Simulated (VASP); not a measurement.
# Ba2H3NO6: formation energy of a vacancy on the Ba site, part 5 of 11

Aim: the formation energy and local structure of a vacancy on the Ba site in Ba2H3NO6. The start is a cell from a database of measured crystal structures.

VASP 6.6.1, plane waves and PAW; the level of theory is named at each step.

So far. Step 5 (Reference Ba): The start already met the threshold, so nothing moved. Step 5 (Reference Ba): Energy at zero smearing: -1.91204 eV.

## (6) The defect cell, charge 0

This step: PBE, spin-polarised, with small moments to start from; plane waves and PAW (Ba_sv, O, N, H) (VASP 6.6.1).

System of this step: Ba3H6N2O12. The cell holds 23 atoms: 3 Ba, 12 O, 2 N and 6 H. Cell: a = 7.072 Å, b = 7.072 Å, c = 7.680 Å, α = 90.0°, β = 90.0°, γ = 120.0°. It derives from Ba2H3NO6. Nearest the centre at fractional (0.667, 0.333, 0.000): O4 at 2.79 Å, O5 at 2.80 Å, O6 at 2.82 Å, O9 at 2.83 Å, O7 at 2.83 Å, O8 at 2.84 Å, O14 at 3.02 Å, H23 at 3.04 Å.

Atoms within 3.3 Å of the defect's centre start slightly displaced, with symmetry off, so that a distortion can develop. The atoms relax at the host's fixed cell.

The input, INCAR:

```
SYSTEM = Ba3H6N2O12
PREC = Normal
ENCUT = 400
EDIFF = 1E-05
NELM = 120
ISMEAR = 0
SIGMA = 0.05
LREAL = Auto
ALGO = Fast
GGA = PE
NBANDS = 95
ISPIN = 2
MAGMOM = 0 0 0 0.6 0.6 0.6 0 0 0.6 0 0 0 0 0 0 0 0 0 0 0 0 0 0
LORBIT = 11
LWAVE = True
LCHARG = .TRUE.
NCORE = 4
IBRION = 2
NSW = 50
ISIF = 2
EDIFFG = -0.03
POTIM = 0.4
MAXMIX = 40
ISYM = 0
```

The input, POSCAR:

```
Ba3H6N2O12
1.0
    7.0720693552      0.0000000000      0.0000000000
   -3.5360346776      6.1245917190      0.0000000000
    0.0000000000      0.0000000000      7.6799165504
Ba O N H
3 12 2 6
Direct
    0.6666666700      0.3333333300      0.5000000000
    0.3333333300      0.6666666700      0.0000000000
    0.3333333300      0.6666666700      0.5000000000
    0.9931055400      0.4488087700      0.2501614300
    0.9896012700      0.4507900400      0.7451331100
    0.5436989800      0.5454723200      0.2487644400
    0.5524376700      0.5532447800      0.7494979100
    0.4560291800      0.9967416900      0.2513731000
    0.4559245500      0.0004605000      0.7470956700
    0.8154900800      0.9977579300      0.0008601500
    0.8205211100      0.0000000000      0.5000000000
    0.0028200200      0.8215725800      0.0013881900
    0.0000000000      0.8205211100      0.5000000000
    0.1827304500      0.1733116200      0.0059138300
    0.1794788900      0.1794788900      0.5000000000
    0.0000000000      0.0000000000      0.0000000000
    0.0000000000      0.0000000000      0.5000000000
    0.9948633600      0.3137712300      0.2525643800
    0.9955024300      0.3157284700      0.7516791700
    0.6862595200      0.6804068000      0.2474152000
    0.6814905600      0.6804769300      0.7567944800
    0.3124950700      0.0016113900      0.2489899400
    0.3237439600      0.0064675100      0.7524740600
```

The input, KPOINTS:

```
Automatic mesh
0
Gamma
2 2 2
0 0 0
```

The projector-augmented-wave data sets are Ba_sv, O, N and H (PBE family, release 64).

Launch:

```
> mpirun -np 4 vasp_std
```

Log:

```text
[banner, memory and clock lines left out]
running    4 mpi-ranks, on    1 nodes
[...]
LDA part: xc-table for (Slater+PW92), standard interpolation
 POSCAR, INCAR and KPOINTS ok, starting setup
[...]
entering main loop
       N       E                     dE             d eps       ncg     rms          rms(c)
DAV:   1     0.658919806871E+03    0.65892E+03   -0.50102E+04  3040   0.919E+02
DAV:   2    -0.916984982226E+02   -0.75062E+03   -0.72254E+03  3937   0.250E+02
DAV:   3    -0.145310399863E+03   -0.53612E+02   -0.52995E+02  3800   0.682E+01
DAV:   4    -0.146767144964E+03   -0.14567E+01   -0.14527E+01  4576   0.924E+00
[...]
RMM:  27    -0.128982704583E+03   -0.85354E-04   -0.44712E-04  3055   0.624E-02    0.116E-01
RMM:  28    -0.128982681944E+03    0.22639E-04   -0.16096E-04  2849   0.389E-02    0.756E-02
RMM:  29    -0.128982674535E+03    0.74094E-05   -0.56431E-05  2599   0.215E-02
   1 F= -.12898267E+03 E0= -.12897269E+03  d E =-.128983E+03  mag=    -1.9948
[... from here on, the cycles between the ionic steps are left out ...]
   2 F= -.12794374E+03 E0= -.12792928E+03  d E =0.103893E+01  mag=    -1.4483
[...]
|     The electronic self-consistency was not achieved in the given           |
   5 F= -.12928531E+03 E0= -.12927503E+03  d E =-.302640E+00  mag=    -2.0000
   9 F= -.12968437E+03 E0= -.12967579E+03  d E =-.234183E+00  mag=    -2.0000
  13 F= -.12986119E+03 E0= -.12985425E+03  d E =-.623986E-01  mag=    -2.0000
  17 F= -.12989824E+03 E0= -.12989153E+03  d E =-.342290E-02  mag=    -2.0000
  21 F= -.12990703E+03 E0= -.12990045E+03  d E =-.178228E-02  mag=    -2.0000
  25 F= -.12992982E+03 E0= -.12992348E+03  d E =-.146895E-01  mag=    -2.0000
  29 F= -.12994495E+03 E0= -.12993868E+03  d E =-.108321E-01  mag=    -2.0000
  33 F= -.12995103E+03 E0= -.12994491E+03  d E =-.597095E-02  mag=    -2.0000
  37 F= -.12996681E+03 E0= -.12996071E+03  d E =-.147197E-01  mag=    -2.0000
  41 F= -.12998153E+03 E0= -.12997515E+03  d E =-.361584E-02  mag=    -2.0000
  45 F= -.12998700E+03 E0= -.12998045E+03  d E =-.138655E-02  mag=    -2.0000
  49 F= -.12999286E+03 E0= -.12998605E+03  d E =-.104411E-02  mag=    -2.0000
  50 F= -.12999531E+03 E0= -.12998841E+03  d E =-.349807E-02  mag=    -2.0000
[...]
opt :   1.1570  next Energy=  -129.996930 (dE=-0.512E-02)
 writing wavefunctions
```

The job ended after 13 min (4 MPI ranks of AMD EPYC 9R45, shared host; peak memory 0.69 GiB).

OUTCAR, selected parts (step 6):

```text
 spin component 1
 k-point     1 :       0.0000    0.0000    0.0000
  band No.  band energies     occupation
    ...
     55      -1.3816      1.00000
     56      -1.3224      0.99981
     57      -1.2847      0.99361
     58      -1.2095      0.64127
     59      -1.2054      0.59724
     60      -1.0851      0.00080
     61       2.0363      0.00000
     62       2.4667      0.00000
     63       3.8122      0.00000
     64       4.8545      0.00000
    ...

 k-point     2 :       0.5000    0.0000    0.0000
  band No.  band energies     occupation
    ...
     54      -1.5062      1.00000
     55      -1.4848      1.00000
     56      -1.3907      1.00000
     57      -1.3523      0.99999
     58      -1.2735      0.98515
     59      -1.1349      0.04039
     60      -0.9613      0.00000
     61       2.1391      0.00000
     62       2.4192      0.00000
     63       4.8127      0.00000
    ...

  Total       -9.1809620     -9.4025404     -8.9230416     -0.0473136      0.0980627      0.0270135
  in kB      -44.2199877    -45.2872174    -42.9777172     -0.2278855      0.4723177      0.1301102
  external PRESSURE =     -44.1616408 kB  Pullay stress =       0.0000000 kB

 POSITION                                       TOTAL-FORCE (eV/Angst)
 -----------------------------------------------------------------------------------
      3.53342      2.04422      3.83902         0.000383     -0.010083      0.000995
     -0.00427      4.07043      0.00434         0.001848      0.011170     -0.002662
     -0.00051      4.08822      3.84561        -0.005866     -0.008917      0.005805
     -1.45164      2.74780      2.04050        -0.057714      0.035996      0.008073
     -1.45947      2.73785      5.65171        -0.042763      0.015042     -0.006572
      1.87893      3.48430      2.03437         0.013503     -0.030840      0.001505
      1.88322      3.47300      5.64995         0.000430     -0.028084     -0.010990
     -0.43332      6.01567      2.03235        -0.054369      0.056753     -0.031403
     -0.43056      6.01557      5.66091         0.042784      0.016603     -0.021861
      5.81323      0.12274      7.66107        -0.122446      0.019349      0.056344
      5.80285      0.02717      3.83308        -0.001327     -0.024040     -0.009437
      4.05411      4.95980      7.67572         0.055936     -0.082965      0.059986
      4.14323      5.01023      3.83451         0.016078      0.004123     -0.003622
      0.74001      1.02346      0.02925         0.135485     -0.001912      0.064909
[...]
-----------------------------------------------------------------------------------
    total drift:                                0.002250      0.003552     -0.004887

  FREE ENERGIE OF THE ION-ELECTRON SYSTEM (eV)
  ---------------------------------------------------
  free  energy   TOTEN  =      -129.9953119132 eV

  energy  without entropy=     -129.9815037010  energy(sigma->0) =     -129.98840781

 magnetization (x)
# of ion       s       p       d       tot
------------------------------------------
    1        0.001  -0.003   0.006   0.004
    2        0.000   0.000   0.005   0.006
    3        0.002  -0.037   0.009  -0.026
    4       -0.003  -0.220   0.000  -0.223
    5       -0.003  -0.225   0.000  -0.229
    6       -0.003  -0.220   0.000  -0.223
    7       -0.003  -0.221   0.000  -0.224
    8       -0.003  -0.227   0.000  -0.231
    9       -0.003  -0.226   0.000  -0.229
   10       -0.001  -0.052   0.000  -0.053
   11       -0.000  -0.031   0.000  -0.031
   12       -0.001  -0.050   0.000  -0.051
   13       -0.000  -0.031   0.000  -0.032
[...]
--------------------------------------------------
tot          0.004  -1.636   0.021  -1.612

[... 3 parts as in an earlier step ...]

[... 18 further parts left out ...]
[key lines of the parts left out:]
E-fermi :  -1.1967
```

CONTCAR:

```
Ba3H6N2O12
   1.00000000000000
     7.0720693552000000    0.0000000000000000    0.0000000000000000
    -3.5360346776000000    6.1245917189999997    0.0000000000000000
     0.0000000000000000    0.0000000000000000    7.6799165503999998
  Ba              O               N               H
     3    12     2     6
Direct
     0.6665160169936976    0.3337719429316130    0.4998777554817210
     0.3316983273161271    0.6646044057922695    0.0005653242312785
     0.3336822651444506    0.6675089369988436    0.5007354787383659
     0.0190616040911437    0.4486497881086411    0.2656930777279797
     0.0171420264133476    0.4470249029397225    0.7359076465721112
     0.5501346140715178    0.5689032156531136    0.2648948054463066
     0.5498192405220077    0.5670581323274730    0.7356789441178381
     0.4298354767833760    0.9822160460488590    0.2646323550353786
     0.4302178801005264    0.9821999197453640    0.7371052767536523
     0.8320196306591443    0.0200411765170409    0.9975457754570205
     0.8227489317385797    0.0044367185668225    0.4991039212682805
     0.9781654655009556    0.8098179910927078    0.9994539778681637
     0.9948836007681628    0.8180510888748155    0.4992899421806603
     0.1881914699686588    0.1671063138129353    0.0038082552639584
     0.1812663614280489    0.1765205424768618    0.5024409207417243
     0.9996427729597348    0.9987244607781357    0.0012252883378478
     0.9995791702380774    0.9996345336481264    0.5001405361571786
     0.9645113340046014    0.2993175416787519    0.2239925033185519
     0.9607749266122306    0.2972954067370533    0.7777952164518885
     0.6991975210888446    0.6635833179189200    0.2222792007789293
     0.6989709100498654    0.6620227281032131    0.7779115575925667
     0.3357993289492263    0.0375603089104274    0.2214224706442478
     0.3356670945976892    0.0372398103382940    0.7786048298343579
```

The steps of the relaxation (22 of 50):

```
step  energy less that of the first step (eV)  largest force (eV/Å)
   1                                   0.0000                4.4963
   3                                  -0.2663                1.7487
   6                                  -0.4645                2.0012
   8                                  -0.5593                1.6750
  10                                  -0.7056                1.2377
  13                                  -0.8785                0.7671
  15                                  -0.9121                0.3302
  17                                  -0.9156                0.1609
  20                                  -0.9226                0.4310
  22                                  -0.9286                0.3354
  24                                  -0.9371                0.3548
  27                                  -0.9514                0.5673
  29                                  -0.9623                0.2230
  31                                  -0.9653                0.1826
  34                                  -0.9694                0.3944
  36                                  -0.9785                0.2618
  38                                  -0.9901                0.2796
  41                                  -0.9989                0.1930
  43                                  -1.0024                0.1454
  45                                  -1.0043                0.1199
  48                                  -1.0091                0.2311
  50                                  -1.0126                0.2063
```

The atoms that moved most (Å):

```
atom      dx      dy      dz  length
 H22   0.038   0.220  -0.212   0.308
 H19  -0.180  -0.113   0.201   0.292
 H18  -0.164  -0.089  -0.219   0.288
 H23  -0.024   0.188   0.201   0.276
 H21   0.189  -0.113   0.162   0.273
 H20   0.151  -0.103  -0.193   0.266
  O5   0.208  -0.023  -0.071   0.221
  O4   0.184  -0.001   0.119   0.219
```

The relaxed structure:

```
Ba O N H
1.0
     7.07207    0.00000    0.00000
    -3.53604    6.12459    0.00000
     0.00000    0.00000    7.67992
Ba O N H
3 12 2 6
Direct
  0.66652 0.33377 0.49988
  0.33170 0.66460 0.00057
  0.33368 0.66751 0.50074
  0.01906 0.44865 0.26569
  0.01714 0.44702 0.73591
  0.55013 0.56890 0.26489
  0.54982 0.56706 0.73568
  0.42984 0.98222 0.26463
  0.43022 0.98220 0.73711
  0.83202 0.02004 0.99755
  0.82275 0.00444 0.49910
  0.97817 0.80982 0.99945
  0.99488 0.81805 0.49929
  0.18819 0.16711 0.00381
  0.18127 0.17652 0.50244
  0.99964 0.99872 0.00123
  0.99958 0.99963 0.50014
  0.96451 0.29932 0.22399
  0.96077 0.29730 0.77780
  0.69920 0.66358 0.22228
  0.69897 0.66202 0.77791
  0.33580 0.03756 0.22142
  0.33567 0.03724 0.77860
```

The run used up its steps with a largest force of 0.21 eV/Å at its last finished step, so it is continued.

(Part 5 of 11 ends here.)

[Lines on the potential files, build, host, timing and source positions are cut from VASP's logs without a mark.]

[Logs are printed without paths, hosts, clocks, repeated set-up lines and the standing remarks that a program may print on its own settings, such as how far it seeks lower states.]

[Hosts, paths, dates, database ids (printed as entryN), source tags and the programs' standing remarks are cut or masked in the printed files.]

[In band tables of VASP the shares of atoms and orbitals are scaled to a sum of 1 inside the atoms' spheres.]

[Runs that stopped without an error message from VASP are left out.]
